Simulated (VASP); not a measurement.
# Lu2CCl2 (R-3m) in VASP: single point with PBEsol

Aim: the single point of Lu2CCl2 with PBEsol.

Program: VASP 6.6.1. These are calculated values, not measurements. Logs are shortened: lines on timing, memory, paths and dates and some standing lists are left out, and cuts for length are marked.

## 1. The cell of the first run

The structure is trigonal, space group R-3m (No. 166). Conventional cell: a = 3.557 Å, b = 3.557 Å, c = 28.389 Å, α = 90.00°, β = 90.00°, γ = 120.00°. C (site symmetry -3m) has 6 Lu at 2.42 Å within 3.2 Å. Within 3.7 Å of Cl (site symmetry 3m) lie 3 Lu at 2.67 Å and 6 Cl at 3.56 Å and 3 C at 3.63 Å. Within 3.3 Å of Lu (site symmetry 3m) lie 3 C at 2.42 Å and 3 Cl at 2.67 Å and 3 Lu at 3.29 Å.

## 2. Single point, PBEsol

INCAR

```
SYSTEM = Lu2CCl2
PREC = Accurate
ENCUT = 520
EDIFF = 1E-6
ISMEAR = 0
SIGMA = 0.02
LREAL = .FALSE.
LASPH = .TRUE.
NELM = 80
ALGO = Normal
ISIF = 2
LWAVE = .FALSE.
LCHARG = .TRUE.
GGA = PS
LELF = .TRUE.
LVHAR = .TRUE.
NBANDS = 42
```

KPOINTS

```
regular mesh
0
G
  9 9 9
  0 0 0
```

POSCAR

```
Lu2CCl2
1.0
    1.7784259394      1.0267746931      9.4629491474
   -1.7784259394      1.0267746931      9.4629491474
    0.0000000000     -2.0535493914      9.4629491468
C Cl Lu
1 2 2
Direct
    0.5000000000      0.5000000000      0.5000000000
    0.7277207910      0.7277207910      0.7277207910
    0.2722792090      0.2722792090      0.2722792090
    0.1213946702      0.1213946702      0.1213946702
    0.8786053298      0.8786053298      0.8786053298
```

Potentials or basis: VASP PAW PBE potentials, release 64 (C, Cl, Lu).

Run with:

```sh
$ cat potpaw_PBE.64/C/POTCAR potpaw_PBE.64/Cl/POTCAR potpaw_PBE.64/Lu/POTCAR > POTCAR
$ mpirun -np 1 vasp_std > vasp.out
```

OUTCAR:

```text
SYSTEM = Lu2CCl2
   PREC = Accurate
   ENCUT = 520
   EDIFF = 1E-6
   ISMEAR = 0
   LREAL = .FALSE.
   LASPH = .TRUE.
   NELM = 80
   ISIF = 2
   GGA = PS

 ion  position               nearest neighbor table
   1  0.500  0.500  0.500-   4 2.42   4 2.42   5 2.42   5 2.42   4 2.42   5 2.42
   2  0.728  0.728  0.728-   4 2.67   4 2.67   4 2.67
   3  0.272  0.272  0.272-   5 2.67   5 2.67   5 2.67
   4  0.121  0.121  0.121-   1 2.42   1 2.42   1 2.42   2 2.67   2 2.67   2 2.67   5 3.29   5 3.29
                             5 3.29
   5  0.879  0.879  0.879-   1 2.42   1 2.42   1 2.42   3 2.67   3 2.67   3 2.67   4 3.29   4 3.29
                             4 3.29

  LATTYP: Found a trigonal (rhomboedric) cell.
 ALAT       =     9.6832056499
 COS(alpha) =     0.9325373723

  Lattice vectors:

 A1 = (   1.7784259394,   1.0267746931,   9.4629491474)
 A2 = (  -1.7784259394,   1.0267746931,   9.4629491474)
 A3 = (   0.0000000000,  -2.0535493914,   9.4629491468)

Analysis of symmetry for initial positions (statically):
=====================================================================
 Subroutine PRICEL returns:
 Original cell was already a primitive cell.

 Routine SETGRP: Setting up the symmetry group for a
 trigonal (rhombohedral) supercell.

 Subroutine GETGRP returns: Found 12 space group operations
 (whereof 12 operations were pure point group operations)
 out of a pool of 12 trial point group operations.

The static configuration has the point symmetry D_3d.

Analysis of symmetry for dynamics (positions and initial velocities):
=====================================================================
 Subroutine PRICEL returns:
 Original cell was already a primitive cell.

 Routine SETGRP: Setting up the symmetry group for a
 trigonal (rhombohedral) supercell.

 Subroutine GETGRP returns: Found 12 space group operations
 (whereof 12 operations were pure point group operations)
 out of a pool of 12 trial point group operations.

The dynamic configuration has the point symmetry D_3d.

 Subroutine INISYM returns: Found 12 space group operations
 (whereof 12 operations are pure point group operations),
 and found     1 'primitive' translations

----------------------------------------------------------------------------------------

                                     Primitive cell

  volume of cell :     103.6785

  direct lattice vectors                    reciprocal lattice vectors
     1.778425939  1.026774693  9.462949147     0.281147496  0.162320583  0.035225100
    -1.778425939  1.026774693  9.462949147    -0.281147496  0.162320583  0.035225100
     0.000000000 -2.053549391  9.462949147     0.000000000 -0.324641165  0.035225100

  length of vectors
     9.683205650  9.683205650  9.683205650     0.326546618  0.326546618  0.326546618

  position of ions in fractional coordinates (direct lattice)
     0.500000000  0.500000000  0.500000000
     0.727720791  0.727720791  0.727720791
     0.272279209  0.272279209  0.272279209
     0.121394670  0.121394670  0.121394670
     0.878605330  0.878605330  0.878605330

  ion indices of the primitive-cell ions
   primitive index   ion index
                 1           1
                 2           2
                 3           3
                 4           4
                 5           5

----------------------------------------------------------------------------------------

 KPOINTS: regular mesh

Automatic generation of k-mesh.
 Grid dimensions read from file:
 generate k-points for:    9    9    9

 Generating k-lattice:

  Cartesian coordinates                     Fractional coordinates (reciprocal lattice)
     0.031238611  0.018035620  0.003913900     0.111111111  0.000000000  0.000000000
    -0.031238611  0.018035620  0.003913900     0.000000000  0.111111111  0.000000000
     0.000000000 -0.036071241  0.003913900     0.000000000  0.000000000  0.111111111

  Length of vectors
     0.036282958  0.036282958  0.036282958

  Shift w.r.t. Gamma in fractional coordinates (k-lattice)
     0.000000000  0.000000000  0.000000000

 Subroutine IBZKPT returns following result:
 ===========================================

 Found     85 irreducible k-points:

 Following reciprocal coordinates:
            Coordinates               Weight
  0.000000  0.000000  0.000000      1.000000
  0.111111 -0.000000 -0.000000      6.000000
  0.222222  0.000000  0.000000      6.000000
  0.333333 -0.000000  0.000000      6.000000
  0.444444  0.000000  0.000000      6.000000
  0.111111  0.111111  0.000000      6.000000
[... 16 lines left out ...]
 -0.333333  0.333333  0.000000      6.000000
  0.444444  0.444444  0.000000      6.000000
 [... further k-points ...]
   k-points           NKPTS =     85   k-points in BZ     NKDIM =     85   number of bands    NBANDS=     42
   number of dos      NEDOS =    301   number of ions     NIONS =      5
   total plane-waves  NPLWV = 373248
   dimension x,y,z NGX =    72 NGY =   72 NGZ =   72
   dimension x,y,z NGXF=   144 NGYF=  144 NGZF=  144
   ions per type =               1   2   2
   NGX,Y,Z   is equivalent  to a cutoff of  12.36, 12.36, 12.36 a.u.
   NGXF,Y,Z  is equivalent  to a cutoff of  24.72, 24.72, 24.72 a.u.
 SYSTEM =  Lu2CCl2
   PREC   = accura    normal or accurate (medium, high low for compatibility)
   ISTART =      0    job   : 0-new  1-cont  2-samecut
   ICHARG =      2    charge: 1-file 2-atom 10-const
   ISPIN  =      1    spin polarized calculation?
   LNONCOLLINEAR =      F non collinear calculations
   LSORBIT =      F    spin-orbit coupling
   LASPH  =      T    aspherical Exc in radial PAW
   ENCUT  =  520.0 eV  38.22 Ry    6.18 a.u.  18.00 18.00 18.00*2*pi/ulx,y,z
   NELM   =     80;   NELMIN=  2; NELMDL= -5     # of ELM steps
   EDIFF  = 0.1E-05   stopping-criterion for ELM
   LREAL  =      F    real-space projection
   EDIFFG = 0.1E-04   stopping-criterion for IOM
   NSW    =      0    number of steps for IOM
   IBRION =     -1    ionic relax: 0-MD 1-quasi-New 2-CG
   NFREE  =      0    steps in history (QN), initial steepest desc. (CG)
   ISIF   =      2    stress and relaxation
   ISYM   =      2    0-nonsym 1-usesym 2-fastsym
   POTIM  = 0.5000    time-step for ionic-motion
   TEBEG  =    0.0;   TEEND  =   0.0 temperature during run
   PSTRESS=    0.0 pullay stress
   NELECT =      68.0000    total number of electrons
   NUPDOWN=      -1.0000    fix difference up-down
   EMIN   =  10.00;   EMAX   =-10.00  energy-range for DOS
   EFERMI =   0.00;   METHOD = LEGACY
   ISMEAR =     0;   SIGMA  =   0.02  broadening in eV -4-tet -1-fermi 0-gaus
   EFERMI_NEDOS =   21; number of points for ismear=-14 and -15
   IALGO  =     38    algorithm
   IMIX   =      4    mixing-type and parameters
     AMIX     =   0.40;   BMIX     =  1.00
     AMIX_MAG =   1.60;   BMIX_MAG =  1.00
  volume/ion in A,a.u.               =      20.74       139.93
  Fermi-wavevector in a.u.,A,eV,Ry     =   1.422378  2.687904 27.526736  2.023158
  Thomas-Fermi vector in A             =   2.543088
   LORBIT       =      0    0 simple, 1 ext, 2 COOP (PROOUT), +10 PAW based schemes
   GGA     = PS    functional components
   LHFCALC =     F    Hartree Fock is set to
   AEXX    =    0.0000 exact exchange contribution
   IVDW    =     0    specifies the selected vdW correction
   LEPSILON=     F    determine dielectric tensor
   LRPA    =     F    only Hartree local field effects (RPA)
 non-spin polarized calculation
 Gauss-broadening in eV      SIGMA  =   0.02
  energy-cutoff  :      520.00
  volume of cell :      103.68
 maximum number of plane-waves:      2828
   NGX = 35   NGY = 35   NGZ = 35

 number of electron      68.0000016 magnetization

 Free energy of the ion-electron system (eV)
  ---------------------------------------------------
  ext. energy  EPLUGINS =         0.00000000
  ---------------------------------------------------
  free energy    TOTEN  =       -31.38746995 eV

  energy without entropy =      -31.38746995  energy(sigma->0) =      -31.38746995

 E-fermi :   2.2860     XC(G=0): -10.1586

 val. band max:        2.1480376189   @ k =   0.0000   0.0000   0.0000
 cond. band min:       2.9829340948   @ k =  -0.4444   0.1111   0.1111
 fundamental gap:      0.8348964759
 Fermi energy:         2.2859824708

 k-point     1 :       0.0000    0.0000    0.0000
  band No.  band energies     occupation
      1     -52.5362      2.00000
      2     -52.5066      2.00000
      3     -23.5583      2.00000
      4     -23.1637      2.00000
      5     -23.1352      2.00000
      6     -23.1352      2.00000
[... 34 lines left out ...]
     41       7.5492      0.00000
     42       7.5985      0.00000

 k-point     2 :       0.1111   -0.0000   -0.0000
  band No.  band energies     occupation
      1     -52.5337      2.00000
      2     -52.5056      2.00000
      3     -23.5420      2.00000
      4     -23.2231      2.00000
      5     -23.1501      2.00000
      6     -23.1248      2.00000
[... 34 lines left out ...]
     41       7.5933      0.00000
     42       7.6153      0.00000

 k-point     3 :       0.2222    0.0000    0.0000
  band No.  band energies     occupation
      1     -52.5271      2.00000
      2     -52.5035      2.00000
      3     -23.5047      2.00000
      4     -23.3391      2.00000
      5     -23.2100      2.00000
      6     -23.1850      2.00000
[... 34 lines left out ...]
     41       8.2593      0.00000
     42       8.5907      0.00000

 k-point     4 :       0.3333   -0.0000    0.0000
  band No.  band energies     occupation
      1     -52.5189      2.00000
      2     -52.5018      2.00000
      3     -23.5003      2.00000
      4     -23.4497      2.00000
      5     -23.2766      2.00000
      6     -23.2220      2.00000
[... 844 lines left out ...]
     41       8.9888      0.00000
     42       9.5055      0.00000

 k-point    23 :      -0.3333    0.3333    0.0000
  band No.  band energies     occupation
      1     -52.5049      2.00000
      2     -52.5049      2.00000
      3     -23.4514      2.00000
      4     -23.4514      2.00000
      5     -23.4408      2.00000
      6     -23.2645      2.00000
[... 34 lines left out ...]
     41       9.6275      0.00000
     42       9.8622      0.00000

 k-point    24 :       0.4444    0.4444    0.0000
  band No.  band energies     occupation
      1     -52.5126      2.00000
      2     -52.5017      2.00000
      3     -23.5608      2.00000
      4     -23.4925      2.00000
      5     -23.2683      2.00000
      6     -23.2452      2.00000
[... 34 lines left out ...]
     41       8.9585      0.00000
     42       9.0019      0.00000

 [... further k-points ...]

------------------------ aborting loop because EDIFF is reached ----------------------------------------

  FORCE on cell =-STRESS in cart. coord.  units (eV):
  Direction    XX          YY          ZZ          XY          YZ          ZX
  --------------------------------------------------------------------------------------
  -------------------------------------------------------------------------------------
  Total        0.2838895      0.2838895      0.3101988      0.0000000     -0.0000000      0.0000000
  in kB        4.3870354      4.3870354      4.7936019      0.0000000     -0.0000000      0.0000000
  external PRESSURE =       4.5225576 kB  Pullay stress =       0.0000000 kB

 VOLUME and BASIS-vectors are now :
 -----------------------------------------------------------------------------
  energy-cutoff  :      520.00
  volume of cell :      103.68
      direct lattice vectors                 reciprocal lattice vectors
     1.778425939  1.026774693  9.462949147     0.281147496  0.162320583  0.035225100
    -1.778425939  1.026774693  9.462949147    -0.281147496  0.162320583  0.035225100
     0.000000000 -2.053549391  9.462949147     0.000000000 -0.324641165  0.035225100

 POSITION                                       TOTAL-FORCE (eV/Angst)
 -----------------------------------------------------------------------------------
      0.00000     -0.00000     14.19442         0.000000     -0.000000      0.000000
      0.00000     -0.00000     20.65915         0.000000      0.000000     -0.036526
      0.00000     -0.00000      7.72969         0.000000     -0.000000      0.036526
      0.00000     -0.00000      3.44625         0.000000      0.000000     -0.016860
      0.00000     -0.00000     24.94259         0.000000     -0.000000      0.016860
 -----------------------------------------------------------------------------------
    total drift:                                0.000000     -0.000000      0.000000

  FREE ENERGIE OF THE ION-ELECTRON SYSTEM (eV)
  ---------------------------------------------------
  free  energy   TOTEN  =       -31.3874699471 eV

  energy  without entropy=      -31.3874699471  energy(sigma->0) =      -31.38746995
```

It took 52 min on 1 thread of AMD EPYC 7R43 (Zen 3), shared host; peak memory 0.93 GiB.

Results:

| Item | Value |
| --- | --- |
| Free energy | -31.3875 eV |
| Pressure | 0.5 GPa |
| Largest force | 0.037 eV/Å |
| Band gap on the k mesh | 0.83 eV (least direct gap 0.97 eV) |

Forces on the atoms (eV/Å):
```
C    0.000  0.000  0.000
Cl   0.000  0.000 -0.037
Cl   0.000  0.000  0.037
Lu   0.000  0.000 -0.017
Lu   0.000  0.000  0.017
```

Levels at points of the mesh, in eV from the valence-band top:
```csv
k point,band 32,band 33,band 34,band 35,band 36,band 37
"(0.00, 0.00, 0.00)",-0.93,0.00,0.00,3.22,3.22,3.43
```

Caveat: the PAW data sets were made with another functional, which shifts forces and pressure a little; spin-orbit coupling is left out, which moves the levels of the heavy elements; an odd mesh through Γ misses points on the zone boundary, where band edges can lie.
